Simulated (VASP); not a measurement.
# HfO2 (Fm-3m) in VASP: further runs

Runs on HfO2. Level: PBE. Tasks: G0W0 quasiparticle levels, dielectric tensor.

Everything below comes from runs of VASP 6.6.1. Logs are shortened: lines on timing, memory, paths and dates and some standing lists are left out, and cuts for length are marked.

## (1) The crystal as given

The structure is cubic, space group Fm-3m (No. 225). Conventional cell: a = 5.115 Å, b = 5.115 Å, c = 5.115 Å, α = 90.00°, β = 90.00°, γ = 90.00°. Around Hf (site symmetry m-3m) lie 8 O at 2.21 Å. O (site symmetry -43m) is surrounded by 4 Hf at 2.21 Å.

Measurements of this composition are mostly on another form, of space group No. 14.

## (2) G0W0 quasiparticle levels, PBE

The input, POSCAR:

```
HfO2
1.0
    0.0000000000      2.5575000000      2.5575000000
    2.5575000000      0.0000000000      2.5575000000
    2.5575000000      2.5575000000      0.0000000000
Hf O
1 2
Direct
    0.0000000000      0.0000000000      0.0000000000
    0.7500000000      0.7500000000      0.7500000000
    0.2500000000      0.2500000000      0.2500000000
```

The input, INCAR.step1:

```
SYSTEM = HfO2
PREC = Accurate ; ENCUT = 450
EDIFF = 1E-8 ; ISMEAR = 0
SIGMA = 0.01 ; LREAL = .FALSE.
LASPH = .TRUE. ; NELM = 100
ALGO = Normal ; LWAVE = .TRUE.
LCHARG = .FALSE. ; GGA = PE
```

The input, INCAR.step2:

```
SYSTEM = HfO2
PREC = Accurate ; ENCUT = 450
EDIFF = 1E-8 ; ISMEAR = 0
SIGMA = 0.01 ; LREAL = .FALSE.
LASPH = .TRUE. ; NELM = 1
ALGO = Exact ; LWAVE = .TRUE.
LCHARG = .FALSE. ; GGA = PE
NBANDS = 52 ; LOPTICS = .TRUE.
ISTART = 1
```

The input, INCAR.step3:

```
SYSTEM = HfO2
PREC = Accurate ; ENCUT = 450
EDIFF = 1E-8 ; ISMEAR = 0
SIGMA = 0.01 ; LREAL = .FALSE.
LASPH = .TRUE. ; ALGO = EVGW0
LWAVE = .FALSE. ; LCHARG = .FALSE.
GGA = PE ; NELMGW = 1
NBANDS = 52 ; ENCUTGW = 260
NOMEGA = 48 ; PRECFOCK = Fast
ISTART = 1 ; NBANDSGW = 20
```

The input, KPOINTS:

```
Automatic mesh
0
G
  3 3 3
  0 0 0
```

Potentials or basis: VASP PAW PBE potentials, release 64 (Hf_sv_GW, O_GW).

Launch:

```
$ cat potpaw_PBE.64/Hf_sv_GW/POTCAR potpaw_PBE.64/O_GW/POTCAR > POTCAR
$ cp INCAR.step1 INCAR
$ mpirun -np 1 vasp_std > vasp.out
$ cp INCAR.step2 INCAR
$ mpirun -np 1 vasp_std > vasp.out
$ cp INCAR.step3 INCAR
$ mpirun -np 1 vasp_std > vasp.out
```

OUTCAR:

```text
SYSTEM = HfO2
   PREC = Accurate
   ENCUT = 450
   EDIFF = 1E-8
   ISMEAR = 0
   LREAL = .FALSE.
   LASPH = .TRUE.
   GGA = PE
   NELMGW = 1
   ENCUTGW = 260
   PRECFOCK = Fast
   ISTART = 1

 Found      4 irreducible k-points:

 Following reciprocal coordinates:
            Coordinates               Weight
  0.000000  0.000000  0.000000      1.000000
  0.333333  0.000000  0.000000      8.000000
  0.333333  0.333333  0.000000      6.000000
 -0.333333  0.333333  0.000000     12.000000
   k-points           NKPTS =      4   k-points in BZ     NKDIM =     27   number of bands    NBANDS=     52
   number of dos      NEDOS =    301   number of ions     NIONS =      3
   total plane-waves  NPLWV =  21952
   dimension x,y,z NGX =    28 NGY =   28 NGZ =   28
   dimension x,y,z NGXF=    56 NGYF=   56 NGZF=   56
   ions per type =               1   2
   NGX,Y,Z   is equivalent  to a cutoff of  12.87, 12.87, 12.87 a.u.
   NGXF,Y,Z  is equivalent  to a cutoff of  25.74, 25.74, 25.74 a.u.
 SYSTEM =  HfO2
   PREC   = accura    normal or accurate (medium, high low for compatibility)
   ISTART =      1    job   : 0-new  1-cont  2-samecut
   ICHARG =      0    charge: 1-file 2-atom 10-const
   ISPIN  =      1    spin polarized calculation?
   LNONCOLLINEAR =      F non collinear calculations
   LSORBIT =      F    spin-orbit coupling
   LASPH  =      T    aspherical Exc in radial PAW
   ENCUT  =  450.0 eV  33.07 Ry    5.75 a.u.   6.26  6.26  6.26*2*pi/ulx,y,z
   NELM   =     60;   NELMIN=  2; NELMDL=  0     # of ELM steps
   EDIFF  = 0.1E-07   stopping-criterion for ELM
   LREAL  =      F    real-space projection
   EDIFFG = 0.1E-06   stopping-criterion for IOM
   NSW    =      0    number of steps for IOM
   IBRION =     -1    ionic relax: 0-MD 1-quasi-New 2-CG
   NFREE  =      0    steps in history (QN), initial steepest desc. (CG)
   ISIF   =      0    stress and relaxation
   ISYM   =      3    0-nonsym 1-usesym 2-fastsym
   POTIM  = 0.5000    time-step for ionic-motion
   TEBEG  =    0.0;   TEEND  =   0.0 temperature during run
   PSTRESS=    0.0 pullay stress
   NELECT =      24.0000    total number of electrons
   NUPDOWN=      -1.0000    fix difference up-down
   EMIN   =  10.00;   EMAX   =-10.00  energy-range for DOS
   EFERMI =   0.00;   METHOD = LEGACY
   ISMEAR =     0;   SIGMA  =   0.01  broadening in eV -4-tet -1-fermi 0-gaus
   EFERMI_NEDOS =   21; number of points for ismear=-14 and -15
   IALGO  =     38    algorithm
   IMIX   =      4    mixing-type and parameters
     AMIX     =   0.40;   BMIX     =  1.00
     AMIX_MAG =   1.60;   BMIX_MAG =  1.00
  volume/ion in A,a.u.               =      11.15        75.26
  Fermi-wavevector in a.u.,A,eV,Ry     =   1.465502  2.769396 29.221160  2.147695
  Thomas-Fermi vector in A             =   2.581351
   LORBIT       =      0    0 simple, 1 ext, 2 COOP (PROOUT), +10 PAW based schemes
   GGA     = PE    functional components
   LHFCALC =     T    Hartree Fock is set to
   PRECFOCK=fast      Normal, Fast or Accurate (Low or Medium for compatibility)
   ENCUT4O =  -1.0   cutoff for four orbital integrals eV
   NKREDX  =     1    reduce k-point grid by
   NKREDY  =     1    reduce k-point grid by
   NKREDZ  =     1    reduce k-point grid by
   AEXX    =    1.0000 exact exchange contribution
   HFSCREEN=    0.0000 screening length (either q_TF or 0.3 A-1)
   HFSCREENC=   0.0000 screening length for correlation (either q_TF or 0.3 A-1)
   ENCUTFOCK=  -1.0 apply spherical cutoff to Coloumb kernel
   IVDW    =     0    specifies the selected vdW correction
   LEPSILON=     F    determine dielectric tensor
   LRPA    =     F    only Hartree local field effects (RPA)
   LRPAFORCE           =     F    calculate RPA forces
   ENCUTGW             = 260.0    cutoff for response function in eV
   ENCUTGWSOFT         = 208.0    soft cutoff for Coulomb kernel in GW response function in eV
   ENCUTLF             =  -1.0    cutoff for local field effects
   NELMGW              =     1    number of iterations in solving QP/BSE equation
   NELMHF              =     1    number of iterations in the inner HF iteration
   NKREDLFX            =     1    NKREDLFY  =   1   NKREDLFZ  =   1
 non-spin polarized calculation
 Gauss-broadening in eV      SIGMA  =   0.01
  energy-cutoff  :      450.00
  volume of cell :       33.46
 maximum number of plane-waves:       745
 NGX is ok and might be reduce to    28
  NGX = 14; NGY = 14; NGZ = 14
   NGX = 13   NGY = 13   NGZ = 13
 maximum number of plane-waves:       331

 QP shifts <psi_nk| G(iteration)W_0 |psi_nk>: iteration 1
 for sc-GW calculations column KS-energies equals QP-energies in previous step
 and V_xc(KS)=  KS-energies - (<T + V_ion + V_H > + <T+V_H+V_ion>^1  + <V_x>^1)

 k-point   1 :       0.0000    0.0000    0.0000
  band No.  KS-energies  QP-energies   sigma(KS)   V_xc(KS)     V^pw_x(r,r')   Z            occupation Imag(sigma)

      1     -54.6395     -55.4937     -22.0682     -20.6351     -35.0507       0.5961       2.0000       2.1356
      2     -23.0906     -25.0466     -21.8710     -19.3260     -28.0334       0.7686       2.0000       0.6757
      3     -23.0906     -25.0466     -21.8710     -19.3260     -28.0334       0.7686       2.0000       0.6757
      4     -23.0906     -25.0466     -21.8710     -19.3260     -28.0334       0.7686       2.0000       0.6757
      5     -11.9119     -13.4372     -20.7147     -18.5124     -30.3041       0.6926       2.0000       1.6896
      6      -8.9758     -10.5438     -22.8243     -20.6684     -31.9916       0.7273       2.0000       1.4765
[... 12 lines left out ...]
     19      20.6093      21.6166      -8.8490     -10.0620      -4.1801       0.8304       0.0000      -0.4409
     20      20.6093      21.6166      -8.8490     -10.0620      -4.1801       0.8304       0.0000      -0.4409

 k-point   2 :       0.3333    0.0000    0.0000
  band No.  KS-energies  QP-energies   sigma(KS)   V_xc(KS)     V^pw_x(r,r')   Z            occupation Imag(sigma)

      1     -54.6308     -55.4956     -22.0799     -20.6428     -35.0499       0.6018       2.0000       2.1385
      2     -23.3841     -25.3114     -21.6619     -19.1125     -28.1319       0.7560       2.0000       0.8672
      3     -23.1246     -25.0910     -21.8610     -19.3010     -28.0476       0.7681       2.0000       0.6966
      4     -23.1246     -25.0910     -21.8610     -19.3010     -28.0476       0.7681       2.0000       0.6966
      5     -10.9509     -12.5023     -21.3932     -19.1838     -30.6984       0.7022       2.0000       1.5887
      6      -9.6535     -11.2281     -22.3380     -20.1610     -31.4556       0.7233       2.0000       1.4915
[... 12 lines left out ...]
     19      18.5543      19.4465     -11.3218     -12.4225      -6.6291       0.8105       0.0000      -0.4466
     20      23.7307      25.0145      -9.7845     -11.3426      -4.6874       0.8239       0.0000      -0.6417

 k-point   3 :       0.3333    0.3333    0.0000
  band No.  KS-energies  QP-energies   sigma(KS)   V_xc(KS)     V^pw_x(r,r')   Z            occupation Imag(sigma)

      1     -54.6276     -55.4996     -22.0844     -20.6437     -35.0498       0.6053       2.0000       2.1392
      2     -23.4020     -25.3018     -21.6336     -19.1132     -28.1467       0.7538       2.0000       0.8810
      3     -23.1731     -25.1351     -21.8386     -19.2606     -28.0615       0.7610       2.0000       0.7280
      4     -23.1731     -25.1351     -21.8386     -19.2606     -28.0615       0.7610       2.0000       0.7280
      5     -10.4577     -12.0320     -21.8098     -19.5972     -30.8556       0.7115       2.0000       1.4996
      6      -9.9669     -11.5238     -22.0897     -19.9139     -31.3761       0.7156       2.0000       1.5432
[... 12 lines left out ...]
     19      20.3768      21.3405     -11.3301     -12.5091      -6.2979       0.8174       0.0000      -0.6359
     20      23.1037      24.3910     -10.5973     -12.1784      -5.3098       0.8142       0.0000      -0.7021

 k-point   4 :      -0.3333    0.3333    0.0000
  band No.  KS-energies  QP-energies   sigma(KS)   V_xc(KS)     V^pw_x(r,r')   Z            occupation Imag(sigma)

      1     -54.6248     -55.5082     -22.0883     -20.6463     -35.0495       0.6126       2.0000       2.1403
      2     -23.3633     -25.2935     -21.6804     -19.1370     -28.1342       0.7589       2.0000       0.8531
      3     -23.3377     -25.2919     -21.7102     -19.1442     -28.1159       0.7616       2.0000       0.8347
      4     -23.1653     -25.1332     -21.8435     -19.2689     -28.0602       0.7643       2.0000       0.7219
      5     -10.2333     -11.7907     -21.9619     -19.7736     -31.1369       0.7117       2.0000       1.5208
      6      -9.9690     -11.5350     -22.1890     -20.0050     -31.2561       0.7170       2.0000       1.4807
[... 12 lines left out ...]
     19      19.9029      20.8895     -12.5694     -13.7918      -7.6065       0.8071       0.0000      -0.5542
     20      21.6106      22.9342     -10.9974     -12.6287      -5.9351       0.8114       0.0000      -0.5926
```

Run time: 38 s. Hardware: 1 thread of AMD EPYC 9R45 (Zen 5), shared host; peak memory 0.28 GiB.

These settings aren't checked as converged: the numbers below hold their error.

Results:

```yaml
Band_gap_on_the_k_mesh_mean-field_level: 4.40 eV, direct
Quasiparticle_gap: 6.03 eV
Least_direct_quasiparticle_gap: 6.03 eV
```

Caveat: the k mesh is coarse (spacing up to 0.71 Å⁻¹), so the values aren't converged; bands, screening cutoff and mesh are small and nothing is extrapolated, so the quasiparticle values aren't converged; spin-orbit coupling is left out, which moves the levels of the heavy elements; an odd mesh through Γ misses points on the zone boundary, where band edges often lie.

(Continued in part 2 of 3.)
